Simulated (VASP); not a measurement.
# SrMg3 (P1) in VASP: single point with PBEsol

Aim: the single point of SrMg3 with PBEsol.

All numbers are computed with VASP 6.6.1; they aren't measurements. Logs are shortened: lines on timing, memory, paths and dates and some standing lists are left out, and cuts for length are marked.

## Step 1: The cell of the first run

The typed cell holds 8 atoms: a = 7.137 Å, b = 3.569 Å, c = 10.942 Å, α = 90.00°, β = 90.00°, γ = 120.00°.

## Step 2: Single point, PBEsol

Contents of INCAR:

```
SYSTEM = SrMg3
ALGO = Normal
EDIFF = 1E-6
ENCUT = 520
GGA = PS
GGA_COMPAT = .FALSE.
ISIF = 2
ISMEAR = 1
LASPH = .TRUE.
LCHARG = .FALSE.
LREAL = .FALSE.
LWAVE = .FALSE.
NBANDS = 26
NELM = 120
PREC = Accurate
SIGMA = 0.15
```

Contents of KPOINTS:

```
k-points
0
G
  2 2 1
  0 0 0
```

Contents of POSCAR:

```
SrMg3
1.0
    7.1373640000      0.0000000000      0.0000000000
   -1.7843410000      3.0905690000      0.0000000000
    0.0000000000      0.0000000000     10.9423930000
Sr Mg
2 6
Direct
    0.3314034819      0.3116513496      0.4935711960
    0.8255839269      0.3556836945      0.5009302810
    0.3623886273      0.4055842144     -0.0017432202
   -0.0049032167      0.0164833725      0.2284788163
    0.0087989636     -0.0107028835      0.7933758183
    0.8542358281      0.2665292378     -0.0004017403
    0.5014823450     -0.0301203435      0.2104708723
    0.4795576322      0.0164830489      0.7896418087
```

Potentials or basis: VASP PAW PBE potentials, release 64 (Sr_sv, Mg).

Launch:

```bash
$ cat potpaw_PBE.64/Sr_sv/POTCAR potpaw_PBE.64/Mg/POTCAR > POTCAR
$ mpirun -np 1 vasp_std > vasp.out
```

OUTCAR:

```text
SYSTEM = SrMg3
   EDIFF = 1E-6
   ENCUT = 520
   GGA = PS
   ISIF = 2
   ISMEAR = 1
   LASPH = .TRUE.
   LREAL = .FALSE.
   NELM = 120
   PREC = Accurate

 ion  position               nearest neighbor table
   1  0.331  0.312  0.494-   2 3.45   2 3.52   4 3.57   2 3.63   2 3.69   7 3.71   8 3.72   7 3.75
                             5 3.84   8 3.91
   2  0.826  0.356  0.501-   1 3.45   1 3.52   4 3.61   1 3.63   4 3.64   1 3.69   5 3.76   7 3.76
                             8 3.82   5 3.92
   3  0.362  0.406  0.998-   7 2.90   8 2.97   8 3.00   5 3.14   7 3.22   6 3.31   4 3.39   6 3.41

   4  0.995  0.016  0.228-   6 3.00   3 3.39   6 3.43   7 3.45   7 3.52   1 3.57   2 3.61   7 3.64
                             2 3.64
   5  0.009  0.989  0.793-   6 2.89   3 3.14   6 3.18   8 3.31   8 3.52   8 3.63   2 3.76   1 3.84
                             2 3.92
   6  0.854  0.267  1.000-   5 2.89   4 3.00   5 3.18   7 3.18   8 3.29   3 3.31   3 3.41   4 3.43

   7  0.501  0.970  0.210-   3 2.90   6 3.18   3 3.22   4 3.45   4 3.52   4 3.64   1 3.71   1 3.75
                             2 3.76
   8  0.480  0.016  0.790-   3 2.97   3 3.00   6 3.29   5 3.31   5 3.52   5 3.63   1 3.72   2 3.82
                             1 3.91

  Warning from LATTYP: Monoclinic adjustment (A1->A3, A2->A1, A3->A2)!
  LATTYP: Found a simple orthorhombic cell.
 ALAT       =     3.5686817661
 B/A-ratio  =     1.7320508832
 C/A-ratio  =     3.0662282930

  Lattice vectors:

 A1 = (   1.7843410000,  -3.0905690000,   0.0000000000)
 A2 = (   5.3530230000,   3.0905690000,   0.0000000000)
 A3 = (   0.0000000000,   0.0000000000,  10.9423930000)

Analysis of symmetry for initial positions (statically):
=====================================================================
 Subroutine PRICEL returns:
 Original cell was already a primitive cell.

 Routine SETGRP: Setting up the symmetry group for a
 simple orthorhombic supercell.

 Subroutine GETGRP returns: Found  1 space group operations
 (whereof  1 operations were pure point group operations)
 out of a pool of  8 trial point group operations.

The static configuration has the point symmetry C_1 .

Analysis of symmetry for dynamics (positions and initial velocities):
=====================================================================
 Subroutine PRICEL returns:
 Original cell was already a primitive cell.

 Routine SETGRP: Setting up the symmetry group for a
 simple orthorhombic supercell.

 Subroutine GETGRP returns: Found  1 space group operations
 (whereof  1 operations were pure point group operations)
 out of a pool of  8 trial point group operations.

The dynamic configuration has the point symmetry C_1 .

 Subroutine INISYM returns: Found  1 space group operations
 (whereof  1 operations are pure point group operations),
 and found     1 'primitive' translations

----------------------------------------------------------------------------------------

                                     Primitive cell

  volume of cell :     241.3730

  direct lattice vectors                    reciprocal lattice vectors
     7.137364000  0.000000000  0.000000000     0.140107748  0.080891253  0.000000000
    -1.784341000  3.090569000  0.000000000     0.000000000  0.323565013  0.000000000
     0.000000000  0.000000000 10.942393000     0.000000000  0.000000000  0.091387688

  length of vectors
     7.137364000  3.568681766 10.942393000     0.161782496  0.323565013  0.091387688

  position of ions in fractional coordinates (direct lattice)
     0.331403482  0.311651350  0.493571196
     0.825583927  0.355683695  0.500930281
     0.362388627  0.405584214  0.998256780
     0.995096783  0.016483372  0.228478816
     0.008798964  0.989297116  0.793375818
     0.854235828  0.266529238  0.999598260
     0.501482345  0.969879656  0.210470872
     0.479557632  0.016483049  0.789641809

  ion indices of the primitive-cell ions
   primitive index   ion index
                 1           1
                 2           2
                 3           3
                 4           4
                 5           5
                 6           6
                 7           7
                 8           8

----------------------------------------------------------------------------------------

 KPOINTS: k-points

Automatic generation of k-mesh.
 Grid dimensions read from file:
 generate k-points for:    2    2    1

 Generating k-lattice:

  Cartesian coordinates                     Fractional coordinates (reciprocal lattice)
     0.070053874  0.040445627  0.000000000     0.500000000  0.000000000  0.000000000
     0.000000000  0.161782507  0.000000000     0.000000000  0.500000000  0.000000000
     0.000000000  0.000000000  0.091387688     0.000000000  0.000000000  1.000000000

  Length of vectors
     0.080891248  0.161782507  0.091387688

  Shift w.r.t. Gamma in fractional coordinates (k-lattice)
     0.000000000  0.000000000  0.000000000

 Subroutine IBZKPT returns following result:
 ===========================================

 Found      4 irreducible k-points:

 Following reciprocal coordinates:
            Coordinates               Weight
  0.000000  0.000000  0.000000      1.000000
  0.500000  0.000000  0.000000      1.000000
  0.000000  0.500000  0.000000      1.000000
  0.500000  0.500000  0.000000      1.000000
   k-points           NKPTS =      4   k-points in BZ     NKDIM =      4   number of bands    NBANDS=     26
   number of dos      NEDOS =    301   number of ions     NIONS =      8
   total plane-waves  NPLWV = 127008
   dimension x,y,z NGX =    54 NGY =   28 NGZ =   84
   dimension x,y,z NGXF=   108 NGYF=   56 NGZF=  168
   ions per type =               2   6
   NGX,Y,Z   is equivalent  to a cutoff of  12.58, 13.04, 12.76 a.u.
   NGXF,Y,Z  is equivalent  to a cutoff of  25.16, 26.09, 25.52 a.u.
 SYSTEM =  SrMg3
   PREC   = accura    normal or accurate (medium, high low for compatibility)
   ISTART =      0    job   : 0-new  1-cont  2-samecut
   ICHARG =      2    charge: 1-file 2-atom 10-const
   ISPIN  =      1    spin polarized calculation?
   LNONCOLLINEAR =      F non collinear calculations
   LSORBIT =      F    spin-orbit coupling
   LASPH  =      T    aspherical Exc in radial PAW
   ENCUT  =  520.0 eV  38.22 Ry    6.18 a.u.  13.27  6.64 20.35*2*pi/ulx,y,z
   NELM   =    120;   NELMIN=  2; NELMDL= -5     # of ELM steps
   EDIFF  = 0.1E-05   stopping-criterion for ELM
   LREAL  =      F    real-space projection
   EDIFFG = 0.1E-04   stopping-criterion for IOM
   NSW    =      0    number of steps for IOM
   IBRION =     -1    ionic relax: 0-MD 1-quasi-New 2-CG
   NFREE  =      0    steps in history (QN), initial steepest desc. (CG)
   ISIF   =      2    stress and relaxation
   ISYM   =      2    0-nonsym 1-usesym 2-fastsym
   POTIM  = 0.5000    time-step for ionic-motion
   TEBEG  =    0.0;   TEEND  =   0.0 temperature during run
   PSTRESS=    0.0 pullay stress
   NELECT =      32.0000    total number of electrons
   NUPDOWN=      -1.0000    fix difference up-down
   EMIN   =  10.00;   EMAX   =-10.00  energy-range for DOS
   EFERMI =   0.00;   METHOD = LEGACY
   ISMEAR =     1;   SIGMA  =   0.15  broadening in eV -4-tet -1-fermi 0-gaus
   EFERMI_NEDOS =   21; number of points for ismear=-14 and -15
   IALGO  =     38    algorithm
   IMIX   =      4    mixing-type and parameters
     AMIX     =   0.40;   BMIX     =  1.00
     AMIX_MAG =   1.60;   BMIX_MAG =  1.00
  volume/ion in A,a.u.               =      30.17       203.61
  Fermi-wavevector in a.u.,A,eV,Ry     =   0.834761  1.577469  9.480884  0.696825
  Thomas-Fermi vector in A             =   1.948206
   LORBIT       =      0    0 simple, 1 ext, 2 COOP (PROOUT), +10 PAW based schemes
   GGA     = PS    functional components
   LHFCALC =     F    Hartree Fock is set to
   AEXX    =    0.0000 exact exchange contribution
   IVDW    =     0    specifies the selected vdW correction
   LEPSILON=     F    determine dielectric tensor
   LRPA    =     F    only Hartree local field effects (RPA)
 non-spin polarized calculation
 Methfessel and Paxton  Order N= 1 SIGMA  =   0.15
  energy-cutoff  :      520.00
  volume of cell :      241.37
 maximum number of plane-waves:      6551
 NGX is ok and might be reduce to    54
   NGX = 27   NGY = 13   NGZ = 41

 number of electron      32.0000000 magnetization

 Free energy of the ion-electron system (eV)
  ---------------------------------------------------
  ext. energy  EPLUGINS =         0.00000000
  ---------------------------------------------------
  free energy    TOTEN  =       -12.97546404 eV

  energy without entropy =      -12.98673334  energy(sigma->0) =      -12.97922048

 E-fermi :   1.8924     XC(G=0):  -8.1772

 val. band max:        1.6636122890   @ k =   0.0000   0.0000   0.0000
 cond. band min:       2.0084944929   @ k =   0.5000   0.0000   0.0000
 fundamental gap:      0.3448822039
 Fermi energy:         1.8924037677

 k-point     1 :       0.0000    0.0000    0.0000
  band No.  band energies     occupation
      1     -33.8315      2.00000
      2     -33.7324      2.00000
      3     -16.3535      2.00000
      4     -15.8894      2.00000
      5     -15.7424      2.00000
      6     -15.6629      2.00000
[... 18 lines left out ...]
     25       5.4437      0.00000
     26       6.2306      0.00000

 k-point     2 :       0.5000    0.0000    0.0000
  band No.  band energies     occupation
      1     -33.7885      2.00000
      2     -33.7761      2.00000
      3     -15.9825      2.00000
      4     -15.9250      2.00000
      5     -15.8212      2.00000
      6     -15.8093      2.00000
[... 18 lines left out ...]
     25       5.6959      0.00000
     26       5.7181      0.00000

 k-point     3 :       0.0000    0.5000    0.0000
  band No.  band energies     occupation
      1     -33.7379      2.00000
      2     -33.7306      2.00000
      3     -16.3216      2.00000
      4     -16.3107      2.00000
      5     -15.7467      2.00000
      6     -15.7411      2.00000
[... 18 lines left out ...]
     25       5.2976      0.00000
     26       5.4535      0.00000

 k-point     4 :       0.5000    0.5000    0.0000
  band No.  band energies     occupation
      1     -33.7484      2.00000
      2     -33.7202      2.00000
      3     -16.1663      2.00000
      4     -16.1473      2.00000
      5     -15.9789      2.00000
      6     -15.7636      2.00000
[... 18 lines left out ...]
     25       4.0841     -0.00000
     26       4.1843     -0.00000

------------------------ aborting loop because EDIFF is reached ----------------------------------------

  FORCE on cell =-STRESS in cart. coord.  units (eV):
  Direction    XX          YY          ZZ          XY          YZ          ZX
  --------------------------------------------------------------------------------------
  -------------------------------------------------------------------------------------
  Total       -3.6443147      1.2862341     -2.6135351     -4.6837160      0.2917643     -0.1751063
  in kB      -24.1901109      8.5377221    -17.3480362    -31.0894142      1.9366635     -1.1623147
  external PRESSURE =     -11.0001417 kB  Pullay stress =       0.0000000 kB

 VOLUME and BASIS-vectors are now :
 -----------------------------------------------------------------------------
  energy-cutoff  :      520.00
  volume of cell :      241.37
      direct lattice vectors                 reciprocal lattice vectors
     7.137364000  0.000000000  0.000000000     0.140107748  0.080891253  0.000000000
    -1.784341000  3.090569000  0.000000000     0.000000000  0.323565013  0.000000000
     0.000000000  0.000000000 10.942393000     0.000000000  0.000000000  0.091387688

 POSITION                                       TOTAL-FORCE (eV/Angst)
 -----------------------------------------------------------------------------------
      1.80926      0.96318      5.40085        -0.256132      0.258819      0.137439
      5.25783      1.09927      5.48138         0.346001     -0.255799      0.110510
      1.86280      1.25349     10.92332        -0.060167     -0.427483      0.182251
      7.07296      0.05094      2.50011         0.144965     -0.153180     -0.037585
     -1.70244      3.05749      8.68143         0.112960     -0.100250     -0.554292
      5.62141      0.82373     10.93800        -0.431024      0.333515      0.179154
      1.84867      2.99748      2.30305        -0.042952      0.292115      0.431282
      3.39337      0.05094      8.64057         0.186348      0.052264     -0.448761
 -----------------------------------------------------------------------------------
    total drift:                               -0.000055      0.000150      0.000103

  FREE ENERGIE OF THE ION-ELECTRON SYSTEM (eV)
  ---------------------------------------------------
  free  energy   TOTEN  =       -12.9754640443 eV

  energy  without entropy=      -12.9867333434  energy(sigma->0) =      -12.97922048
```

Wall time 22 s (1 thread of Intel Xeon 6975P-C (Granite Rapids), shared host); peak memory 0.32 GiB.

Results:

```
Free energy            : -12.9755 eV
Pressure               : -1.1 GPa
Largest force          : 0.574 eV/Å
Band gap on the k mesh : zero (bands 16 and 17 overlap by 1.13 eV)
```

Forces on the atoms (eV/Å):
```
Sr  -0.256  0.259  0.137
Sr   0.346 -0.256  0.111
Mg  -0.060 -0.427  0.182
Mg   0.145 -0.153 -0.038
Mg   0.113 -0.100 -0.554
Mg  -0.431  0.334  0.179
Mg  -0.043  0.292  0.431
Mg   0.186  0.052 -0.449
```

Stress tensor (GPa, compression positive):
```
-2.42 -3.11 -0.12
-3.11  0.85  0.19
-0.12  0.19 -1.73
```

Levels at points of the mesh, in eV from the Fermi level:
```csv
k point,band 14,band 15,band 16,band 17,band 18,band 19
"(0.00, 0.00, 0.00)",-1.09,-0.76,-0.62,-0.46,-0.23,0.72
"(0.50, 0.00, 0.00)",-2.35,0.12,0.19,0.38,0.41,1.74
"(0.00, 0.50, 0.00)",-1.06,-0.69,-0.58,-0.51,-0.43,0.71
"(0.50, 0.50, 0.00)",-0.43,0.31,0.61,0.65,0.73,0.80
```

Caveat: the k points lie up to 0.88 Å⁻¹ apart, too coarse for converged energies and pressures of a metal; the PAW data sets were made with another functional, which shifts forces and pressure a little.
